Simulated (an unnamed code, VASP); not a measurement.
# SnO2 (P4_2/mnm) in two plane-wave programs

Wanted: the spread between two codes on one cell, functional and k mesh. The structure shown is the start of the unnamed-code relaxation below; VASP solves that cell, so the two are compared at the walk's first step.

Program: the unnamed code. Level of theory: plane waves, with VASP 6.6.1 beside it; PBEsol. Results are calculated unless marked as measured.

## (1) Set-up

The cell holds 72 atoms: 24 Sn and 48 O. Its edges and angles: a = 9.536 Å, b = 9.536 Å, c = 9.636 Å, α = 90.0°, β = 90.0°, γ = 90.0°.

## (2) the unnamed code: relaxation, PBEsol

The unnamed code runs on its PAW soft_1 files.

The two programs are compared at the cell with which this relaxation starts, whose forces are those of its first step.

input.yaml

```yaml
crystal:
  lattice:
    - [9.5356236445, 0.0, 0.0]
    - [0.0, 9.5356236445, 0.0]
    - [0.0, 0.0, 9.6357079698]
  atoms:
    - { symbol: Sn, position: [0.25, 0.25, 0.1666666667] }
    - { symbol: Sn, position: [0.0, 0.0, 0.0] }
    - { symbol: O, position: [0.0968639215, 0.4031360785, 0.1666666667] }
    - { symbol: O, position: [0.4031360785, 0.0968639215, 0.1666666667] }
    - { symbol: O, position: [0.1531360785, 0.1531360785, 0.0] }
    - { symbol: O, position: [0.3468639215, 0.3468639215, 0.0] }
    - { symbol: Sn, position: [0.25, 0.25, 0.5] }
    - { symbol: Sn, position: [0.0, 0.0, 0.3333333333] }
    - { symbol: O, position: [0.0968639215, 0.4031360785, 0.5] }
    - { symbol: O, position: [0.4031360785, 0.0968639215, 0.5] }
    - { symbol: O, position: [0.1531360785, 0.1531360785, 0.3333333333] }
    - { symbol: O, position: [0.3468639215, 0.3468639215, 0.3333333333] }
    - { symbol: Sn, position: [0.25, 0.25, 0.8333333333] }
    - { symbol: Sn, position: [0.0, 0.0, 0.6666666667] }
    - { symbol: O, position: [0.0968639215, 0.4031360785, 0.8333333333] }
    - { symbol: O, position: [0.4031360785, 0.0968639215, 0.8333333333] }
    - { symbol: O, position: [0.1531360785, 0.1531360785, 0.6666666667] }
    - { symbol: O, position: [0.3468639215, 0.3468639215, 0.6666666667] }
    - { symbol: Sn, position: [0.25, 0.75, 0.1666666667] }
    - { symbol: Sn, position: [0.0, 0.5, 0.0] }
    - { symbol: O, position: [0.0968639215, 0.9031360785, 0.1666666667] }
    - { symbol: O, position: [0.4031360785, 0.5968639215, 0.1666666667] }
    - { symbol: O, position: [0.1531360785, 0.6531360785, 0.0] }
    - { symbol: O, position: [0.3468639215, 0.8468639215, 0.0] }
    - { symbol: Sn, position: [0.25, 0.75, 0.5] }
    - { symbol: Sn, position: [0.0, 0.5, 0.3333333333] }
    - { symbol: O, position: [0.0968639215, 0.9031360785, 0.5] }
    - { symbol: O, position: [0.4031360785, 0.5968639215, 0.5] }
    - { symbol: O, position: [0.1531360785, 0.6531360785, 0.3333333333] }
    - { symbol: O, position: [0.3468639215, 0.8468639215, 0.3333333333] }
    - { symbol: Sn, position: [0.25, 0.75, 0.8333333333] }
    - { symbol: Sn, position: [0.0, 0.5, 0.6666666667] }
    - { symbol: O, position: [0.0968639215, 0.9031360785, 0.8333333333] }
    - { symbol: O, position: [0.4031360785, 0.5968639215, 0.8333333333] }
    - { symbol: O, position: [0.1531360785, 0.6531360785, 0.6666666667] }
    - { symbol: O, position: [0.3468639215, 0.8468639215, 0.6666666667] }
    - { symbol: Sn, position: [0.75, 0.25, 0.1666666667] }
    - { symbol: Sn, position: [0.5, 0.0, 0.0] }
    - { symbol: O, position: [0.5968639215, 0.4031360785, 0.1666666667] }
    - { symbol: O, position: [0.9031360785, 0.0968639215, 0.1666666667] }
    - { symbol: O, position: [0.6531360785, 0.1531360785, 0.0] }
    - { symbol: O, position: [0.8468639215, 0.3468639215, 0.0] }
    - { symbol: Sn, position: [0.75, 0.25, 0.5] }
    - { symbol: Sn, position: [0.5, 0.0, 0.3333333333] }
    - { symbol: O, position: [0.5968639215, 0.4031360785, 0.5] }
    - { symbol: O, position: [0.9031360785, 0.0968639215, 0.5] }
    - { symbol: O, position: [0.6531360785, 0.1531360785, 0.3333333333] }
    - { symbol: O, position: [0.8468639215, 0.3468639215, 0.3333333333] }
    - { symbol: Sn, position: [0.75, 0.25, 0.8333333333] }
    - { symbol: Sn, position: [0.5, 0.0, 0.6666666667] }
    - { symbol: O, position: [0.5968639215, 0.4031360785, 0.8333333333] }
    - { symbol: O, position: [0.9031360785, 0.0968639215, 0.8333333333] }
    - { symbol: O, position: [0.6531360785, 0.1531360785, 0.6666666667] }
    - { symbol: O, position: [0.8468639215, 0.3468639215, 0.6666666667] }
    - { symbol: Sn, position: [0.75, 0.75, 0.1666666667] }
    - { symbol: Sn, position: [0.5, 0.5, 0.0] }
    - { symbol: O, position: [0.5968639215, 0.9031360785, 0.1666666667] }
    - { symbol: O, position: [0.9031360785, 0.5968639215, 0.1666666667] }
    - { symbol: O, position: [0.6531360785, 0.6531360785, 0.0] }
    - { symbol: O, position: [0.8468639215, 0.8468639215, 0.0] }
    - { symbol: Sn, position: [0.75, 0.75, 0.5] }
    - { symbol: Sn, position: [0.5, 0.5, 0.3333333333] }
    - { symbol: O, position: [0.5968639215, 0.9031360785, 0.5] }
    - { symbol: O, position: [0.9031360785, 0.5968639215, 0.5] }
    - { symbol: O, position: [0.6531360785, 0.6531360785, 0.3333333333] }
    - { symbol: O, position: [0.8468639215, 0.8468639215, 0.3333333333] }
    - { symbol: Sn, position: [0.75, 0.75, 0.8333333333] }
    - { symbol: Sn, position: [0.5, 0.5, 0.6666666667] }
    - { symbol: O, position: [0.5968639215, 0.9031360785, 0.8333333333] }
    - { symbol: O, position: [0.9031360785, 0.5968639215, 0.8333333333] }
    - { symbol: O, position: [0.6531360785, 0.6531360785, 0.6666666667] }
    - { symbol: O, position: [0.8468639215, 0.8468639215, 0.6666666667] }
basis:
  ecutwfc: 420
  xc_grid: 2
hamiltonian:
  xc: pbesol
  pseudopotentials: { kind: paw, paw: { folder: soft_1 }, xc_functional: pbe }
kpoints:
  mp_grid: { grid: [1, 1, 1] }
scf:
  occupations: { method: fermi_dirac, width: 0.01 }
  max_iter: 100
  lower_state_search: "off"
output:
  forces: true
relax:
  f_tol: 0.015
  max_steps: 120
  random_displacement: { amplitude: 0.06, seed: 8499 }
checkpoint:
  write: "../pristine.rattled.run"
  compress: false
  write_wavefunctions: false
  write_every: 100000
```

On the command line:

```bash
dft run input.yaml --threads 32 --pin off --max-ram 84787MiB --backend cuda --events-out ev --progress --plain --runs-dir out --max-vram 78GiB
```

Numbers of over 12 decimals in the logs are rounded to 6 here.

Log:

```text
Engine: dft, aarch64-unknown-linux-gnu
Pseudopotentials: kind: paw
Pseudopotential: Sn, paw, valence charge 14, recommended cutoff 420 eV (normal), soft_1/Sn.paw
Pseudopotential: O, paw, valence charge 6, recommended cutoff 420 eV (normal), soft_1/O.paw
Functional definition: PBEsol
  exchange = pbesol_x
  correlation = pbesol_c
device memory: the entry about to start is reckoned to put 3.2 GiB on a device that reports 169.3 GiB free (of which the cap on the GPU budget leaves the run 78.0 GiB)
GPU FFT provider: cuFFT
GPU libraries: cuBLAS 13.8.1, cuFFT 12.4.0, cuSOLVER 12.3.2
GPU matrix products: emulated (plane waves: as basis.precision tells), large ones in fixed point in workspaces of 1.00 GiB
Crystal: 72 atoms, lattice volume = 876.157 Å³
Basis set: ecut = 420 eV, 17081 PW (Γ), exchange–correlation on 128×128×144 points (8 copies of the dense FFT grid, shifted against one another)
Bands: 384, of which v1, the nominal top of the filled ones, is band 312 counted from 1 (311 counted from 0)
Symmetry: 1 space group operations
k-points: 1
Non-local potential: Sn, projectors of the file, l = 0: 2, l = 1: 2, l = 2: 2, l = 3: 1
Non-local potential: O, projectors of the file, l = 0: 2, l = 1: 2, l = 2: 1
PAW form: soft (Blöchl's): semilocal exchange-correlation on the pseudo side does not see the compensation charge
PAW frozen core: Sn, regenerated for the run's functional, and the local potential with it (the file was generated under x = pbe(κ = 0.804, μ = 0.219515), c = pbe(β = 0.066725))
PAW frozen core: O, regenerated for the run's functional, and the local potential with it (the file was generated under x = pbe(κ = 0.804, μ = 0.219515), c = pbe(β = 0.066725))
PAW one-centre angular grid: Sn, 590 points (default); XC on 64 Gauss nodes
PAW one-centre angular grid: O, 110 points (default); XC on 64 Gauss nodes
Initial density: superposition of atomic densities (chi_scale 0.1, normalization cell, long waves kept (reshape's long-wave potential 0.07 eV rms))
Initial wavefunctions: pseudopotential atomic-orbital guess
GPU buffer pool allocated for 294912 grid points (all kernels)
GPU transforms: local potential and band sums: pruned to the plane-wave sphere, on 64×64×72
Functional: x = pbesol(κ = 0.804, μ = 0.123457), c = pbesol(β = 0.046)
SCF iter   1: F=—  HF=-169722.343586 eV  |Δ(HF+E_count)|=         —  Δρ=7.01e-2  dr2=3.23e1  Hψ=1386
preconditioner: auto → Resta (q_TF=auto, 2.578 Å⁻¹)  ε∞=3.5  [insulator: Δε(μ)=1.226 eV  Ē_g=19.798 eV  σ=0.010 eV  W_gap=1.00  n_scr=250 (ndim 8)  ℏωp=31.3 eV  f_vac=0.000  D(μ)=0.00/eV (n_scr^D=0)  ε∞_Penn≈3.5]
SCF iter   2: F=—  HF=-169716.674184 eV  |Δ(HF+E_count)|=    5.67e0  Δρ=3.58e-2  dr2=8.22e0  Hψ=759
SCF iter   3: F=—  HF=-169715.198730 eV  |Δ(HF+E_count)|=    1.48e0  Δρ=5.26e-3  dr2=2.22e-1  Hψ=466
SCF iter   4: F=—  HF=-169715.237531 eV  |Δ(HF+E_count)|=   3.88e-2  Δρ=1.05e-3  dr2=6.50e-3  Hψ=514
SCF iter   5: F=—  HF=-169715.240453 eV  |Δ(HF+E_count)|=   2.92e-3  Δρ=2.38e-4  dr2=3.94e-4  Hψ=513
SCF iter   6: F=—  HF=-169715.244095 eV  |Δ(HF+E_count)|=   3.64e-3  Δρ=5.53e-5  dr2=3.01e-5  Hψ=696
SCF iter   7: F=-169715.244096 eV  HF=-169715.244095 eV  |Δ(HF+E_count)|=   5.16e-7  Δρ=1.16e-5  dr2=1.43e-6  Hψ=1189
SCF 1 converged in 7 iterations: F = -169715.244096 eV  dr2 = 1.43e-6
  greatest PAW one-centre occupation: 0.997 electrons in one spin orbital (limit 2), on the Sn atom at site 25 (counted from 0), in its partial waves of l = 2
relax step   1: F+E_penalty+E_count = -169715.24409594 eV  Δ(F+E_penalty+E_count) = +0.000e0 eV  max|allowed force component| = 3.178e0 eV/Å  Δτ_max = 0.0000 Å  (7 SCF iters, dr2 threshold 5.63e-6 eV, accepted)
[...]
relax step   2: F+E_penalty+E_count = -169717.18450217 eV  Δ(F+E_penalty+E_count) = -1.940e0 eV  max|allowed force component| = 1.152e0 eV/Å  Δτ_max = 0.1080 Å  (7 SCF iters, dr2 threshold 1.00e-4 eV, accepted)
[...]
relax step   3: F+E_penalty+E_count = -169717.60716246 eV  Δ(F+E_penalty+E_count) = -4.227e-1 eV  max|allowed force component| = 1.296e-2 eV/Å  Δτ_max = 0.0660 Å  (6 SCF iters, dr2 threshold 8.29e-5 eV, accepted)
[...]
relax step   4: F+E_penalty+E_count = -169717.60718444 eV  Δ(F+E_penalty+E_count) = -2.197e-5 eV  max|allowed force component| = 1.252e-2 eV/Å  Δτ_max = 0.0000 Å  (5 SCF iters, accepted)
SCF converged after 5 iterations
Free energy (F): -169717.607184 eV
Harris-Foulkes:  -169717.607184 eV  (|F-HF|=9.49e-9)
Internal energy: -169717.607184 eV  (E = F + TS)
E sigma→0 (E₀):  -169717.607184 eV
Fermi energy:    9.606974 eV
--- Per-component energies (eV) ---
  E_band       = -1601.168706
  E_kinetic    = 12183.627855
  E_local      = -38389.975326  (includes V_loc(G=0)·N_el)
  E_nonlocal   = 6072.397688
  E_hartree    = 17396.594309
  E_xc         = -6359.701991
  E_vxc        = -6260.257580  (∫ρ·V_xc dr)
  E_paw        = -110754.892139  (= ΣΔE_a)
  E_vpaw       = -10000.197872  (= ΣTr[D̂ρ^β])
  E_aug_tail   = 0.046954  (compensation charges beyond the density's cutoff)
  E_ewald      = -49874.234503
  E_core_change = 8.529969  (= ΣΔE_core)
  E_smearing   = -0.000000  (= −TS)
  E_closure    = 0.000000  (closes the sum)
  Σ components = -169717.607184   (vs F -169717.607184, Δ=0.00e0)
--- Forces (eV/Å), atoms counted from 1 ---
  atom   1  Sn     0.01252160    -0.00133665     0.00037359
  atom   2  Sn    -0.00955374     0.00527511    -0.00024254
  atom   3  O     -0.00345109     0.00267608    -0.00083399
  atom   4  O     -0.00286072     0.00189406    -0.00005235
  atom   5  O      0.00190953    -0.00392763     0.00239265
  atom   6  O     -0.00283244    -0.00157591     0.00396632
  [... 66 more lines of this table ...]
  max |Σ_I F_I| component: 4.89e-5 eV/Å
--- Relaxed structure (4 steps of the walk, 4 accepted, 0 SCFs on fresh bases) ---
  F+E_penalty+E_count = -169717.60718444 eV   max|allowed force component| = 1.252e-2 eV/Å
  atoms:
    - { symbol: Sn, position: [0.249575, 0.249703, 0.166597] }
    - { symbol: Sn, position: [-0.000292703, -0.000313, 3.475676732323317e-5] }
    - { symbol: O, position: [0.096500, 0.402962, 0.166704] }
    - { symbol: O, position: [0.402833, 0.096507, 0.166586] }
    - { symbol: O, position: [0.152698, 0.153077, -8.766814386447375e-5] }
    - { symbol: O, position: [0.346474, 0.346530, -7.642314611425955e-5] }
  [... 66 more lines of this table ...]
```

Wall time 2.4 s (1 × NVIDIA GB200 (shared by up to 2 runs) with 32 threads of Arm Neoverse V2, shared host); peak memory 1.2 GiB.

## (3) VASP: single point, PBEsol, start cell, pair 1

The same cell, functional, mesh and smearing now go to VASP, with its own data sets.

Lines of VASP's logs that name or quote its potential files are left out.

INCAR

```
SYSTEM = SnO2
PREC = Accurate
ENCUT = 520
EDIFF = 1E-06
NELM = 120
ISMEAR = -1
SIGMA = 0.01
LREAL = Auto
ALGO = Normal
GGA = PS
NBANDS = 368
LORBIT = 11
LWAVE = .FALSE.
LCHARG = .FALSE.
ISIF = 2
LASPH = .TRUE.
GGA_COMPAT = .FALSE.
EFERMI = MIDGAP
NCORE = 2
```

POSCAR

```
SnO2
1.0
    9.5356236445      0.0000000000      0.0000000000
    0.0000000000      9.5356236445      0.0000000000
    0.0000000000      0.0000000000      9.6357079698
Sn O
24 48
Direct
    0.2451858512      0.2516877857      0.1630393952
    0.9992659106      0.9938126753      0.0009340258
    0.2462345503      0.2548338830      0.4988735664
    0.0027266177      0.9968539027      0.3286733066
    0.2537851839      0.2474929892      0.8376135957
    0.9970636425      0.0054532354      0.6656490649
    0.2540997936      0.7526513490      0.1627280533
    0.9982172115      0.5027463519      0.0052928130
    0.2483319485      0.7555877065      0.4975244180
    0.0012584389      0.5045291403      0.3291922098
    0.2495903874      0.7475127234      0.8390665248
    0.9949662443      0.4964541572      0.6655452843
    0.7477224632      0.2486465583      0.1722758727
    0.5057875793      0.0025168779      0.0004151226
    0.7485614225      0.2482270786      0.4942034374
    0.4965590271      0.0026217478      0.3379097841
    0.7497149915      0.2471783795      0.8388589635
    0.4971882466      0.0055581053      0.6674133359
    0.7469883739      0.7469883739      0.1712380663
    0.5010684333      0.5062070589      0.9995848774
    0.7511831703      0.7459396748      0.5045815020
    0.4994953846      0.4962444174      0.3283619647
    0.7527562190      0.7469883739      0.8285846795
    0.5008586935      0.4946713687      0.6698002908
    0.0921806515      0.3990300102      0.1658414727
    0.3995543597      0.1020384231      0.1671906211
    0.1522711103      0.1500688422      0.0053965936
    0.3493216725      0.3487973230      0.9946034064
    0.0949072692      0.4006030588      0.4946185599
    0.4010225385      0.0966900577      0.4940996567
    0.1542636386      0.1473422245      0.3354190486
    0.3494265424      0.3494265424      0.3384286874
    0.0971095373      0.4094121313      0.8338774925
    0.4051124650      0.0942780497      0.8386514022
    0.1533198094      0.1471324847      0.6648188198
    0.3411418195      0.3484827132      0.6646112585
    0.0989971957      0.9088026461      0.1684359888
    0.4018614978      0.6004851086      0.1715494082
    0.1523759802      0.6521859746      0.9938769419
    0.3439733071      0.8458806996      0.9944996257
    0.0994166753      0.9080685567      0.4971092954
    0.4064757738      0.5935636945      0.5041663794
    0.1482860537      0.6557515516      0.3302300163
    0.3439733071      0.8414761634      0.3319942873
    0.1003605045      0.9079636868      0.8313867570
    0.3988202704      0.5927247352      0.8315943182
    0.1585633050      0.6533395436      0.6699040714
    0.3479583637      0.8413712935      0.6638847939
    0.5971292715      0.3972472217      0.1644923243
    0.9086977762      0.0964803178      0.1637658598
    0.6482009180      0.1530051997      0.0038398839
    0.8495511465      0.3411418195      0.9996886581
    0.5940880441      0.3981910509      0.5026096697
    0.9002033134      0.0972144072      0.5055155278
    0.6568002507      0.1510126714      0.3379097841
    0.8440979112      0.3523628999      0.3346925841
    0.5947172635      0.4031199367      0.8391703054
    0.8986302647      0.0960608382      0.8291035827
    0.6543882427      0.1539490289      0.6727061489
    0.8467196589      0.3507898513      0.6618091810
    0.5972341414      0.8982107851      0.1705116018
    0.9073344673      0.5947172635      0.1708229437
    0.6505080560      0.6542833728      0.0055003743
    0.8521728943      0.8500754961      0.9988584129
    0.5955562228      0.8974766957      0.5024021084
    0.9017763620      0.5908370768      0.4989773471
    0.6527103242      0.6536541533      0.3271165969
    0.8457758297      0.8529069837      0.3344850228
    0.5976536210      0.9071247275      0.8285846795
    0.8998887037      0.5974438812      0.8280657763
    0.6540736330      0.6568002507      0.6617054004
    0.8490267970      0.8426297324      0.6625356455
```

KPOINTS

```
Automatic mesh
0
Gamma
1 1 1
0 0 0
```

Potentials, in the order of the species: Sn_d and O (PBE family, release 64).

On the command line:

```bash
mpirun -np 8 vasp_gam
```

Log:

```text
[banner, memory and clock lines left out]
running    8 mpi-ranks, on    1 nodes
[...]
|                                                                             |
|               ----> ADVICE to this user running VASP <----                  |
|                                                                             |
|     You enforced a specific xc type in the INCAR file but a different       |
|     [... a line on the potential file left out ...]
|     I HOPE YOU KNOW WHAT YOU ARE DOING!                                     |
|                                                                             |

 LDA part: xc-table for (Slater+PW92), standard interpolation
 POSCAR, INCAR and KPOINTS ok, starting setup
[...]
entering main loop
       N       E                     dE             d eps       ncg     rms          rms(c)
DAV:   1     0.180052346647E+05    0.18005E+05   -0.24202E+05   768   0.306E+03
DAV:   2     0.440839879904E+04   -0.13597E+05   -0.13016E+05   736   0.941E+02
DAV:   3     0.158444011425E+03   -0.42500E+04   -0.38871E+04   816   0.381E+02
DAV:   4    -0.499575125958E+03   -0.65802E+03   -0.63967E+03   848   0.162E+02
[...]
DAV:  14    -0.472469903379E+03   -0.38629E-05   -0.99004E-05   920   0.338E-02    0.134E-02
DAV:  15    -0.472469903068E+03    0.31147E-06   -0.19712E-05   904   0.231E-02    0.617E-03
DAV:  16    -0.472469903793E+03   -0.72496E-06   -0.94731E-06   672   0.968E-03
   1 F= -.47246990E+03 E0= -.47246990E+03  d E =-.391271E-17
```

Parts of OUTCAR (step 3):

```text
 POSITION                                       TOTAL-FORCE (eV/Angst)
 -----------------------------------------------------------------------------------
      2.33800      2.40000      1.57100         0.672663     -0.118341      1.308595
      9.52862      9.47662      0.00900         0.721506      1.247864     -1.122180
      2.34800      2.43000      4.80700         0.025592     -0.829324      0.183827
      0.02600      9.50562      3.16700        -0.593757      0.726728      1.675815
      2.42000      2.36000      8.07100        -1.282198      0.204538     -1.274736
      9.50762      0.05200      6.41400         0.252942     -1.096945      0.034093
      2.42300      7.17700      1.56800        -1.075825      0.008021      0.588038
      9.51862      4.79400      0.05100        -0.014520     -0.675530     -2.183507
      2.36800      7.20500      4.79400         0.173201     -1.474219      1.203371
      0.01200      4.81100      3.17200         0.271634     -1.086422      1.934355
      2.38000      7.12800      8.08500        -0.173078      0.440500     -3.240285
      9.48762      4.73400      6.41300         1.648530      0.605649     -0.068144
      7.13000      2.37100      1.66000         1.133153     -0.280984     -1.002951
      4.82300      0.02400      0.00400        -0.777362     -1.259084      0.656744
[...]
-----------------------------------------------------------------------------------
    total drift:                               -0.052296      0.018382     -0.036352

  FREE ENERGIE OF THE ION-ELECTRON SYSTEM (eV)
  ---------------------------------------------------
  free  energy   TOTEN  =      -472.4699037930 eV

  energy  without entropy=     -472.4699037930  energy(sigma->0) =     -472.46990379
```

The run ends at a pressure of 1.46 GPa, with forces up to 3.3 eV/Å.

## (4) Differences

Known differences besides the potentials themselves: the cutoff is 420 eV in the unnamed code and 520 eV in VASP (PREC = Accurate, projectors in real space); the unnamed code makes its cores anew for this functional, VASP keeps those of its PBE data sets. Total energies have different zeros and are not compared.

Forces on 9 of the 72 atoms, those with the largest forces and the largest differences (eV/Å; atoms numbered as in POSCAR):

| atom | unnamed code x, y, z | VASP x, y, z |
| --- | --- | --- |
| Sn8 | -0.017, -0.690, -2.163 | -0.015, -0.676, -2.184 |
| Sn10 | 0.271, -1.052, 1.918 | 0.272, -1.086, 1.934 |
| Sn11 | -0.193, 0.447, -3.178 | -0.173, 0.441, -3.240 |
| Sn15 | 0.667, 0.684, 2.588 | 0.664, 0.678, 2.619 |
| Sn21 | 0.061, 0.677, -2.100 | 0.051, 0.669, -2.136 |
| Sn22 | 0.346, 0.617, 2.040 | 0.375, 0.640, 2.041 |
| O37 | 0.897, -1.197, -0.782 | 0.942, -1.241, -0.786 |
| O64 | -1.607, -1.715, 0.177 | -1.633, -1.742, 0.182 |
| O72 | 0.529, 0.515, 0.542 | 0.576, 0.556, 0.554 |

The forces differ by 19 meV/Å r.m.s., which is 2.3 % of the r.m.s. force of 0.825 eV/Å (both taken over all components).

(Part 1 of 3 ends here.)

[Lines on the potential files, build, host, timing and source positions are cut from VASP's logs without a mark.]

[Logs are printed without paths, hosts, clocks, repeated set-up lines and the standing remarks that a program may print on its own settings, such as how far it seeks lower states.]

[Hosts, paths, dates, database ids (printed as entryN), source tags and the programs' standing remarks are cut or masked in the printed files.]

[VASP runs that did not converge can be left out without a line of their own.]
